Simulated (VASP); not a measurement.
# ZnCo (P-6m2) in VASP: a series of runs

The runs below take ZnCo through single point, with PBEsol.

All numbers are computed with VASP 6.6.1; they aren't measurements. Logs are shortened: lines on timing, memory, paths and dates and some standing lists are left out, and cuts for length are marked.

### Step 1. The cell of the first run

It takes space group P-6m2 (No. 187, hexagonal). Conventional cell: a = 2.554 Å, b = 2.554 Å, c = 4.087 Å, α = 90.00°, β = 90.00°, γ = 120.00°. Zn (site symmetry -6m2) has 6 Co at 2.52 Å and 6 Zn at 2.55 Å within 3.3 Å. Within 3.3 Å of Co (site symmetry -6m2) lie 6 Zn at 2.52 Å and 6 Co at 2.55 Å.

### Step 2. Single point, PBEsol, collinear spin, ferromagnetic start

File INCAR:

```
SYSTEM = ZnCo
PREC = Accurate ; ENCUT = 520
EDIFF = 1E-6 ; ISMEAR = -1
SIGMA = 0.1 ; LREAL = .False.
LASPH = .True. ; NELM = 150
ALGO = Normal ; ISIF = 2
LWAVE = .False. ; LCHARG = .False.
ISPIN = 2 ; MAGMOM = 0 3.2
LORBIT = 11 ; LMAXMIX = 4
GGA = PS ; NBANDS = 22
```

File KPOINTS:

```
Automatic mesh
0
Gamma
  13 13 7
  0 0 0
```

File POSCAR:

```
ZnCo
1.0
    2.5540004127      0.0000000000      0.0000000000
   -1.2770002064      2.2118290258      0.0000000000
    0.0000000000      0.0000000000      4.0865227168
Zn Co
1 1
Direct
    0.6666666667      0.3333333333      0.0000000000
    0.0000000000      0.0000000000      0.5000000000
```

Potentials or basis: VASP PAW PBE potentials, release 64 (Zn, Co).

The run is started by

```
cat potpaw_PBE.64/Zn/POTCAR potpaw_PBE.64/Co/POTCAR > POTCAR
mpirun -np 1 vasp_std > vasp.out
```

OUTCAR:

```text
SYSTEM = ZnCo
   PREC = Accurate
   ENCUT = 520
   EDIFF = 1E-6
   ISMEAR = -1
   LREAL = .False.
   LASPH = .True.
   NELM = 150
   ISIF = 2
   ISPIN = 2
   LORBIT = 11
   GGA = PS

 ion  position               nearest neighbor table
   1  0.667  0.333  0.000-   2 2.52   2 2.52   2 2.52   2 2.52   2 2.52   2 2.52
   2  0.000  0.000  0.500-   1 2.52   1 2.52   1 2.52   1 2.52   1 2.52   1 2.52

  LATTYP: Found a hexagonal cell.
 ALAT       =     2.5540004127
 C/A-ratio  =     1.6000477903

  Lattice vectors:

 A1 = (   2.5540004127,   0.0000000000,   0.0000000000)
 A2 = (  -1.2770002064,   2.2118290258,   0.0000000000)
 A3 = (   0.0000000000,   0.0000000000,   4.0865227168)

Analysis of symmetry for initial positions (statically):
=====================================================================
 Subroutine PRICEL returns:
 Original cell was already a primitive cell.

 Routine SETGRP: Setting up the symmetry group for a
 hexagonal supercell.

 Subroutine GETGRP returns: Found 12 space group operations
 (whereof 12 operations were pure point group operations)
 out of a pool of 24 trial point group operations.

The static configuration has the point symmetry D_3h.

Analysis of symmetry for dynamics (positions and initial velocities):
=====================================================================
 Subroutine PRICEL returns:
 Original cell was already a primitive cell.

 Routine SETGRP: Setting up the symmetry group for a
 hexagonal supercell.

 Subroutine GETGRP returns: Found 12 space group operations
 (whereof 12 operations were pure point group operations)
 out of a pool of 24 trial point group operations.

The dynamic configuration has the point symmetry D_3h.

Analysis of structural, dynamic, and magnetic symmetry:
=====================================================================
 Subroutine PRICEL returns:
 Original cell was already a primitive cell.

 Routine SETGRP: Setting up the symmetry group for a
 hexagonal supercell.

 Subroutine GETGRP returns: Found 12 space group operations
 (whereof 12 operations were pure point group operations)
 out of a pool of 24 trial point group operations.

The overall configuration has the point symmetry D_3h.

 Subroutine INISYM returns: Found 12 space group operations
 (whereof 12 operations are pure point group operations),
 and found     1 'primitive' translations

[... 111 lines left out ...]
   IALGO  =     38    algorithm
   IMIX   =      4    mixing-type and parameters
     AMIX     =   0.40;   BMIX     =  1.00
     AMIX_MAG =   1.60;   BMIX_MAG =  1.00
  volume/ion in A,a.u.               =      11.54        77.89
  Fermi-wavevector in a.u.,A,eV,Ry     =   1.586253  2.997583 34.234959  2.516199
  Thomas-Fermi vector in A             =   2.685593
   LORBIT       =     11    0 simple, 1 ext, 2 COOP (PROOUT), +10 PAW based schemes
   GGA     = PS    functional components
   LHFCALC =     F    Hartree Fock is set to
   AEXX    =    0.0000 exact exchange contribution
   IVDW    =     0    specifies the selected vdW correction
   LEPSILON=     F    determine dielectric tensor
   LRPA    =     F    only Hartree local field effects (RPA)
 spin polarized calculation
  energy-cutoff  :      520.00
  volume of cell :       23.08
 maximum number of plane-waves:       640
 NGX is ok and might be reduce to    20
   NGX =  9   NGY =  9   NGZ = 15

 number of electron      20.9999991 magnetization       1.1823766

 Free energy of the ion-electron system (eV)
  ---------------------------------------------------
  ext. energy  EPLUGINS =         0.00000000
  ---------------------------------------------------
  free energy    TOTEN  =        -9.29383626 eV

  energy without entropy =       -9.22337282  energy(sigma->0) =       -9.25860454

 E-fermi :   6.7991     XC(G=0): -13.2198

 val. band max:        6.7976684383   @ k =   0.3077   0.0769   0.1429
 cond. band min:       6.8082575779   @ k =   0.3077   0.0769   0.4286
 fundamental gap:      0.0105891396
 Fermi energy:         6.7991356723

 spin component 1

 k-point     1 :       0.0000    0.0000    0.0000
  band No.  band energies     occupation
      1      -3.8342      1.00000
      2      -1.3139      1.00000
      3      -0.7310      1.00000
      4      -0.7310      1.00000
      5      -0.1091      1.00000
      6      -0.1091      1.00000
[... 589 lines left out ...]
     21      32.5778      0.00000
     22      34.0680      0.00000

 [... further k-points ...]

 spin component 2

 k-point     1 :       0.0000    0.0000    0.0000
  band No.  band energies     occupation
      1      -3.8376      1.00000
      2      -1.3190      1.00000
      3      -0.7358      1.00000
      4      -0.7358      1.00000
      5      -0.1109      1.00000
      6      -0.1109      1.00000
[... 589 lines left out ...]
     21      32.6208      0.00000
     22      34.1625      0.00000

 [... further k-points ...]

------------------------ aborting loop because EDIFF is reached ----------------------------------------

  FORCE on cell =-STRESS in cart. coord.  units (eV):
  Direction    XX          YY          ZZ          XY          YZ          ZX
  --------------------------------------------------------------------------------------
  -------------------------------------------------------------------------------------
  Total        0.1442788      0.1442787      0.2659824     -0.0000000     -0.0000000      0.0000000
  in kB       10.0135159     10.0135140     18.4602267     -0.0000000     -0.0000000      0.0000000
  external PRESSURE =      12.8290855 kB  Pullay stress =       0.0000000 kB

 VOLUME and BASIS-vectors are now :
 -----------------------------------------------------------------------------
  energy-cutoff  :      520.00
  volume of cell :       23.08
      direct lattice vectors                 reciprocal lattice vectors
     2.554000413  0.000000000  0.000000000     0.391542615  0.226057256  0.000000000
    -1.277000206  2.211829026  0.000000000     0.000000000  0.452114512  0.000000000
     0.000000000  0.000000000  4.086522717     0.000000000  0.000000000  0.244706825

 POSITION                                       TOTAL-FORCE (eV/Angst)
 -----------------------------------------------------------------------------------
      1.27700      0.73728      0.00000        -0.000000      0.000000      0.000000
      0.00000      0.00000      2.04326         0.000000     -0.000000      0.000000
 -----------------------------------------------------------------------------------
    total drift:                               -0.000002      0.000001      0.000000

  FREE ENERGIE OF THE ION-ELECTRON SYSTEM (eV)
  ---------------------------------------------------
  free  energy   TOTEN  =        -9.2938362605 eV

  energy  without entropy=       -9.2233728227  energy(sigma->0) =       -9.25860454

 total charge

# of ion       s       p       d       tot
------------------------------------------
    1        0.636   0.622   9.752  11.010
    2        0.443   0.479   7.310   8.232
--------------------------------------------------
tot          1.079   1.102  17.062  19.242

 magnetization (x)

# of ion       s       p       d       tot
------------------------------------------
    1       -0.010  -0.021  -0.001  -0.031
    2       -0.004  -0.023   1.266   1.239
--------------------------------------------------
tot         -0.013  -0.044   1.265   1.208
```

OSZICAR:

```text
N       E                     dE             d eps       ncg     rms          rms(c)
DAV:   1     0.107505049247E+03    0.10751E+03   -0.93036E+03  7844   0.144E+03
DAV:   2    -0.360400560411E+01   -0.11111E+03   -0.10304E+03  7548   0.261E+02
DAV:   3    -0.103618408864E+02   -0.67578E+01   -0.66633E+01  8540   0.671E+01
DAV:   4    -0.104361216884E+02   -0.74281E-01   -0.74246E-01  8634   0.663E+00
DAV:   5    -0.104378168049E+02   -0.16951E-02   -0.16951E-02  8608   0.986E-01    0.132E+01
DAV:   6    -0.113553396904E+02   -0.91752E+00   -0.15956E+01  8908   0.524E+01    0.141E+01
DAV:   7    -0.937639359857E+01    0.19789E+01   -0.10782E+01  9716   0.656E+01    0.444E+00
DAV:   8    -0.930879063097E+01    0.67603E-01   -0.19699E-01 10692   0.600E+00    0.171E+00
DAV:   9    -0.929497148197E+01    0.13819E-01   -0.13337E-02  9372   0.116E+00    0.932E-01
DAV:  10    -0.929406770381E+01    0.90378E-03   -0.95103E-04 10218   0.329E-01    0.363E-01
DAV:  11    -0.929394481540E+01    0.12289E-03   -0.11854E-03 10050   0.424E-01    0.164E-01
DAV:  12    -0.929384913632E+01    0.95679E-04   -0.42383E-04 10354   0.216E-01    0.578E-02
DAV:  13    -0.929383780967E+01    0.11327E-04   -0.21419E-05  8718   0.425E-02    0.146E-02
DAV:  14    -0.929383621435E+01    0.15953E-05   -0.11405E-06  5774   0.106E-02    0.632E-03
DAV:  15    -0.929383626046E+01   -0.46108E-07   -0.41244E-07  4236   0.690E-03
   1 F= -.92938363E+01 E0= -.92586045E+01  d E =-.704634E-01  mag=     1.1824
```

stdout:

```text
POSCAR found type information on POSCAR ZnCo
 POSCAR found :  2 types and       2 ions
 scaLAPACK will be used
 -----------------------------------------------------------------------------
|                                                                             |
|                                                                             |
|     You enforced a specific xc type in the INCAR file but a different       |
|     I HOPE YOU KNOW WHAT YOU ARE DOING!                                     |
|                                                                             |
 -----------------------------------------------------------------------------

 LDA part: xc-table for (Slater+PW92), standard interpolation
 POSCAR, INCAR and KPOINTS ok, starting setup
 FFT: planning ... GRIDC
 FFT: planning ... GRID_SOFT
 FFT: planning ... GRID
 WAVECAR not read
 entering main loop
```

Wall time 37 s (1 thread of Intel Xeon 6975P-C (Granite Rapids), shared host); peak memory 0.19 GiB.

Results:

| Item | Value |
| --- | --- |
| Free energy | -9.2938 eV |
| Pressure | 1.3 GPa |
| Net moment | 1.18 μB per cell |
| Site moments | Zn -0.03; Co +1.24 μB |
| Valence electrons inside the program's atomic spheres | Zn 11.01; Co 8.23 |

Caveat: the PAW data sets were made with another functional, which shifts forces and pressure a little.

[end of part 1 of 2]
